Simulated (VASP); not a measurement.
# BiPt (P6_3/mmc) in VASP: notebook

The runs below take BiPt through single point, with r2SCAN.

All numbers are computed with VASP 6.6.1; they aren't measurements. Logs are shortened: lines on timing, memory, paths and dates and some standing lists are left out, and cuts for length are marked.

## 1. The cell of the first run

Symmetry: P6_3/mmc, No. 194, hexagonal system. The conventional cell has a = 4.381 Å, b = 4.381 Å, c = 5.542 Å, α = 90.00°, β = 90.00°, γ = 120.00°. Bi (site symmetry -6m2) has 6 Pt at 2.88 Å and 6 Bi at 3.75 Å within 3.8 Å. Within 3.7 Å of Pt (site symmetry -3m) lie 2 Pt at 2.77 Å and 6 Bi at 2.88 Å.

## 2. Single point, r2SCAN

The input, POSCAR:

```
BiPt
1.0
    4.3808249679     -0.0000000029      0.0000000000
   -2.1904124815      3.7939057132      0.0000000000
    0.0000000000      0.0000000000      5.5417909500
Bi Pt
2 2
Direct
    0.3333333333      0.6666666667      0.2500000000
    0.6666666667      0.3333333333      0.7500000000
    0.0000000000      0.0000000000      0.0000000000
    0.0000000000      0.0000000000      0.5000000000
```

The input, INCAR.step1:

```
ALGO = Normal ; EDIFF = 1E-4
ENCUT = 520 ; GGA = PE
ISMEAR = -1 ; LASPH = T
LCHARG = F ; LREAL = F
LWAVE = T ; NBANDS = 33
NELM = 60 ; PREC = Accurate
SIGMA = 0.1
```

The input, INCAR.step2:

```
ALGO = Normal ; EDIFF = 1E-7
ENCUT = 520 ; ISIF = 2
ISMEAR = -1 ; ISTART = 1
LASPH = T ; LCHARG = F
LMIXTAU = T ; LREAL = F
LWAVE = F ; METAGGA = R2SCAN
NBANDS = 33 ; NELM = 60
PREC = Accurate ; SIGMA = 0.1
```

The input, KPOINTS:

```
k-points
0
Gamma
  9 9 6
```

Potentials or basis: VASP PAW PBE potentials, release 64 (Bi_d, Pt).

The run is started by

```sh
$ cat potpaw_PBE.64/Bi_d/POTCAR potpaw_PBE.64/Pt/POTCAR > POTCAR
$ cp INCAR.step1 INCAR
$ mpirun -np 1 vasp_std > vasp.out
$ cp INCAR.step2 INCAR
$ mpirun -np 1 vasp_std > vasp.out
```

OUTCAR:

```text
EDIFF = 1E-7
   ENCUT = 520
   ISIF = 2
   ISMEAR = -1
   ISTART = 1
   LASPH = T
   LREAL = F
   METAGGA = R2SCAN
   NELM = 60
   PREC = Accurate

 ion  position               nearest neighbor table
   1  0.333  0.667  0.250-   3 2.88   4 2.88   3 2.88   4 2.88   3 2.88   4 2.88   2 3.75   2 3.75
                             2 3.75   2 3.75   2 3.75   2 3.75
   2  0.667  0.333  0.750-   3 2.88   4 2.88   3 2.88   4 2.88   3 2.88   4 2.88   1 3.75   1 3.75
                             1 3.75   1 3.75   1 3.75   1 3.75
   3  0.000  0.000  0.000-   4 2.77   4 2.77   1 2.88   2 2.88   2 2.88   1 2.88   2 2.88   1 2.88

   4  0.000  0.000  0.500-   3 2.77   3 2.77   1 2.88   2 2.88   2 2.88   1 2.88   2 2.88   1 2.88

  LATTYP: Found a hexagonal cell.
 ALAT       =     4.3808249679
 C/A-ratio  =     1.2650108120

  Lattice vectors:

 A1 = (   4.3808249679,  -0.0000000029,   0.0000000000)
 A2 = (  -2.1904124815,   3.7939057132,   0.0000000000)
 A3 = (   0.0000000000,   0.0000000000,   5.5417909500)

Analysis of symmetry for initial positions (statically):
=====================================================================
 Subroutine PRICEL returns:
 Original cell was already a primitive cell.

 Routine SETGRP: Setting up the symmetry group for a
 hexagonal supercell.

 Subroutine GETGRP returns: Found 24 space group operations
 (whereof 12 operations were pure point group operations)
 out of a pool of 24 trial point group operations.

The static configuration has the point symmetry D_3d.
 The point group associated with its full space group is D_6h.

Analysis of symmetry for dynamics (positions and initial velocities):
=====================================================================
 Subroutine PRICEL returns:
 Original cell was already a primitive cell.

 Routine SETGRP: Setting up the symmetry group for a
 hexagonal supercell.

 Subroutine GETGRP returns: Found 24 space group operations
 (whereof 12 operations were pure point group operations)
 out of a pool of 24 trial point group operations.

The dynamic configuration has the point symmetry D_3d.
 The point group associated with its full space group is D_6h.

 Subroutine INISYM returns: Found 24 space group operations
 (whereof 12 operations are pure point group operations),
 and found     1 'primitive' translations

----------------------------------------------------------------------------------------

                                     Primitive cell

  volume of cell :      92.1070

  direct lattice vectors                    reciprocal lattice vectors
     4.380824968 -0.000000003  0.000000000     0.228267508  0.131790307  0.000000000
    -2.190412482  3.793905713  0.000000000     0.000000000  0.263580615  0.000000000
     0.000000000  0.000000000  5.541790950     0.000000000  0.000000000  0.180447081

  length of vectors
     4.380824968  4.380824968  5.541790950     0.263580615  0.263580615  0.180447081

  position of ions in fractional coordinates (direct lattice)
     0.333333333  0.666666667  0.250000000
     0.666666667  0.333333333  0.750000000
     0.000000000  0.000000000  0.000000000
     0.000000000  0.000000000  0.500000000

  ion indices of the primitive-cell ions
   primitive index   ion index
                 1           1
                 2           2
                 3           3
                 4           4

----------------------------------------------------------------------------------------

 KPOINTS: k-points

Automatic generation of k-mesh.
 Grid dimensions read from file:
 generate k-points for:    9    9    6

 Generating k-lattice:

  Cartesian coordinates                     Fractional coordinates (reciprocal lattice)
     0.025363056  0.014643367  0.000000000     0.111111111  0.000000000  0.000000000
     0.000000000  0.029286735  0.000000000     0.000000000  0.111111111  0.000000000
     0.000000000  0.000000000  0.030074513     0.000000000  0.000000000  0.166666667

  Length of vectors
     0.029286735  0.029286735  0.030074513

  Shift w.r.t. Gamma in fractional coordinates (k-lattice)
     0.000000000  0.000000000  0.000000000

 Subroutine IBZKPT returns following result:
 ===========================================

 Found     48 irreducible k-points:

 Following reciprocal coordinates:
            Coordinates               Weight
  0.000000  0.000000  0.000000      1.000000
  0.111111  0.000000  0.000000      6.000000
  0.222222 -0.000000  0.000000      6.000000
  0.333333  0.000000  0.000000      6.000000
  0.444444 -0.000000  0.000000      6.000000
  0.111111  0.111111  0.000000      6.000000
[... 16 lines left out ...]
  0.333333  0.222222  0.166667     24.000000
  0.333333  0.333333  0.166667      4.000000
 [... further k-points ...]
   k-points           NKPTS =     48   k-points in BZ     NKDIM =     48   number of bands    NBANDS=     33
   number of dos      NEDOS =    301   number of ions     NIONS =      4
   total plane-waves  NPLWV =  54432
   dimension x,y,z NGX =    36 NGY =   36 NGZ =   42
   dimension x,y,z NGXF=    72 NGYF=   72 NGZF=   84
   ions per type =               2   2
   NGX,Y,Z   is equivalent  to a cutoff of  13.66, 13.66, 12.60 a.u.
   NGXF,Y,Z  is equivalent  to a cutoff of  27.32, 27.32, 25.20 a.u.
 SYSTEM =  unknown system
   PREC   = accura    normal or accurate (medium, high low for compatibility)
   ISTART =      1    job   : 0-new  1-cont  2-samecut
   ICHARG =      0    charge: 1-file 2-atom 10-const
   ISPIN  =      1    spin polarized calculation?
   LNONCOLLINEAR =      F non collinear calculations
   LSORBIT =      F    spin-orbit coupling
   LASPH  =      T    aspherical Exc in radial PAW
   ENCUT  =  520.0 eV  38.22 Ry    6.18 a.u.   8.15  8.15 10.30*2*pi/ulx,y,z
   NELM   =     60;   NELMIN=  2; NELMDL=  0     # of ELM steps
   EDIFF  = 0.1E-06   stopping-criterion for ELM
   LREAL  =      F    real-space projection
   EDIFFG = 0.1E-05   stopping-criterion for IOM
   NSW    =      0    number of steps for IOM
   IBRION =     -1    ionic relax: 0-MD 1-quasi-New 2-CG
   NFREE  =      0    steps in history (QN), initial steepest desc. (CG)
   ISIF   =      2    stress and relaxation
   ISYM   =      2    0-nonsym 1-usesym 2-fastsym
   POTIM  = 0.5000    time-step for ionic-motion
   TEBEG  =    0.0;   TEEND  =   0.0 temperature during run
   PSTRESS=    0.0 pullay stress
   NELECT =      50.0000    total number of electrons
   NUPDOWN=      -1.0000    fix difference up-down
   EMIN   =  10.00;   EMAX   =-10.00  energy-range for DOS
   EFERMI =   0.00;   METHOD = LEGACY
   ISMEAR =    -1;   SIGMA  =   0.10  broadening in eV -4-tet -1-fermi 0-gaus
   EFERMI_NEDOS =   21; number of points for ismear=-14 and -15
   IALGO  =     38    algorithm
   IMIX   =      4    mixing-type and parameters
     AMIX     =   0.40;   BMIX     =  1.00
     AMIX_MAG =   1.60;   BMIX_MAG =  1.00
  volume/ion in A,a.u.               =      23.03       155.39
  Fermi-wavevector in a.u.,A,eV,Ry     =   1.335470  2.523671 24.265702  1.783479
  Thomas-Fermi vector in A             =   2.464171
   LORBIT       =      0    0 simple, 1 ext, 2 COOP (PROOUT), +10 PAW based schemes
   METAGGA = R2SCAN    functional components
   LHFCALC =     F    Hartree Fock is set to
   AEXX    =    0.0000 exact exchange contribution
   IVDW    =     0    specifies the selected vdW correction
   LEPSILON=     F    determine dielectric tensor
   LRPA    =     F    only Hartree local field effects (RPA)
 non-spin polarized calculation
  energy-cutoff  :      520.00
  volume of cell :       92.11
 maximum number of plane-waves:      2500
 NGX is ok and might be reduce to    36
   NGX = 17   NGY = 17   NGZ = 21

 number of electron      50.0000003 magnetization

 Free energy of the ion-electron system (eV)
  ---------------------------------------------------
  ext. energy  EPLUGINS =         0.00000000
  ---------------------------------------------------
  free energy    TOTEN  =      -221.13615871 eV

  energy without entropy =     -221.07121262  energy(sigma->0) =     -221.10368566

 E-fermi :   8.8017     XC(G=0): -12.1460

 val. band max:        8.7628777235   @ k =   0.3333   0.0000   0.3333
 cond. band min:       8.8030310560   @ k =   0.2222   0.1111   0.1667
 fundamental gap:      0.0401533324
 Fermi energy:         8.8017341680

 k-point     1 :       0.0000    0.0000    0.0000
  band No.  band energies     occupation
      1     -14.9101      2.00000
      2     -14.9101      2.00000
      3     -14.8664      2.00000
      4     -14.8647      2.00000
      5     -14.8647      2.00000
      6     -14.8562      2.00000
[... 25 lines left out ...]
     32      14.8524      0.00000
     33      16.7585      0.00000

 k-point     2 :       0.1111    0.0000    0.0000
  band No.  band energies     occupation
      1     -14.9100      2.00000
      2     -14.9069      2.00000
      3     -14.8727      2.00000
      4     -14.8626      2.00000
      5     -14.8614      2.00000
      6     -14.8555      2.00000
[... 25 lines left out ...]
     32      15.3672      0.00000
     33      15.4173      0.00000

 k-point     3 :       0.2222   -0.0000    0.0000
  band No.  band energies     occupation
      1     -14.9098      2.00000
      2     -14.9007      2.00000
      3     -14.8793      2.00000
      4     -14.8657      2.00000
      5     -14.8574      2.00000
      6     -14.8501      2.00000
[... 25 lines left out ...]
     32      15.7225      0.00000
     33      15.9483      0.00000

 k-point     4 :       0.3333    0.0000    0.0000
  band No.  band energies     occupation
      1     -14.9094      2.00000
      2     -14.8995      2.00000
      3     -14.8879      2.00000
      4     -14.8626      2.00000
      5     -14.8514      2.00000
      6     -14.8451      2.00000
[... 25 lines left out ...]
     32      15.1112      0.00000
     33      16.5984      0.00000

 k-point     5 :       0.4444   -0.0000    0.0000
  band No.  band energies     occupation
      1     -14.9092      2.00000
      2     -14.9030      2.00000
      3     -14.8937      2.00000
      4     -14.8578      2.00000
      5     -14.8475      2.00000
      6     -14.8419      2.00000
[... 604 lines left out ...]
 k-point    22 :       0.2222    0.2222    0.1667
  band No.  band energies     occupation
      1     -14.9162      2.00000
      2     -14.8865      2.00000
      3     -14.8787      2.00000
      4     -14.8739      2.00000
      5     -14.8540      2.00000
      6     -14.8516      2.00000
[... 25 lines left out ...]
     32      16.2546      0.00000
     33      16.3300      0.00000

 k-point    23 :       0.3333    0.2222    0.1667
  band No.  band energies     occupation
      1     -14.9213      2.00000
      2     -14.8826      2.00000
      3     -14.8792      2.00000
      4     -14.8699      2.00000
      5     -14.8576      2.00000
      6     -14.8524      2.00000
[... 25 lines left out ...]
     32      16.7731      0.00000
     33      17.9245      0.00000

 k-point    24 :       0.3333    0.3333    0.1667
  band No.  band energies     occupation
      1     -14.9246      2.00000
      2     -14.8770      2.00000
      3     -14.8770      2.00000
      4     -14.8674      2.00000
      5     -14.8598      2.00000
      6     -14.8598      2.00000
[... 25 lines left out ...]
     32      17.2657      0.00000
     33      17.5775      0.00000

 [... further k-points ...]

------------------------ aborting loop because EDIFF is reached ----------------------------------------

  FORCE on cell =-STRESS in cart. coord.  units (eV):
  Direction    XX          YY          ZZ          XY          YZ          ZX
  --------------------------------------------------------------------------------------
  -------------------------------------------------------------------------------------
  Total        0.0955223      0.0955223      0.1071528     -0.0000000     -0.0000000      0.0000000
  in kB        1.6615852      1.6615852      1.8638951     -0.0000000     -0.0000000      0.0000000
  external PRESSURE =       1.7290218 kB  Pullay stress =       0.0000000 kB

 VOLUME and BASIS-vectors are now :
 -----------------------------------------------------------------------------
  energy-cutoff  :      520.00
  volume of cell :       92.11
      direct lattice vectors                 reciprocal lattice vectors
     4.380824968 -0.000000003  0.000000000     0.228267508  0.131790307  0.000000000
    -2.190412482  3.793905713  0.000000000     0.000000000  0.263580615  0.000000000
     0.000000000  0.000000000  5.541790950     0.000000000  0.000000000  0.180447081

 POSITION                                       TOTAL-FORCE (eV/Angst)
 -----------------------------------------------------------------------------------
      0.00000      2.52927      1.38545         0.000000     -0.000000      0.000000
      2.19041      1.26464      4.15634        -0.000000      0.000000     -0.000000
      0.00000      0.00000      0.00000         0.000000      0.000000      0.000000
      0.00000      0.00000      2.77090         0.000000      0.000000      0.000000
 -----------------------------------------------------------------------------------
    total drift:                               -0.000000      0.000000      0.000000

  FREE ENERGIE OF THE ION-ELECTRON SYSTEM (eV)
  ---------------------------------------------------
  free  energy   TOTEN  =      -221.1361587090 eV

  energy  without entropy=     -221.0712126191  energy(sigma->0) =     -221.10368566
```

It took 10 min on 1 thread of Intel Xeon 8259CL, shared host; peak memory 0.33 GiB.

What came out:

- Free energy: -221.1362 eV
- Pressure: 0.2 GPa
- Band gap on the k mesh: zero (bands 25 and 26 overlap by 4.03 eV)

Levels at points of the mesh, in eV from the Fermi level:
| k point | band 23 | band 24 | band 25 | band 26 | band 27 | band 28 |
| --- | --- | --- | --- | --- | --- | --- |
| (0.00, 0.00, 0.00) | 0.25 | 0.25 | 1.09 | 1.84 | 2.56 | 2.91 |
| (0.00, 0.00, 0.50) | -1.67 | -1.67 | 2.47 | 2.47 | 2.47 | 2.47 |

Caveat: the PAW data sets were made with another functional, which shifts forces and pressure a little; spin-orbit coupling is left out, which moves the levels of the heavy elements.

(Part 1 of 2 ends here.)
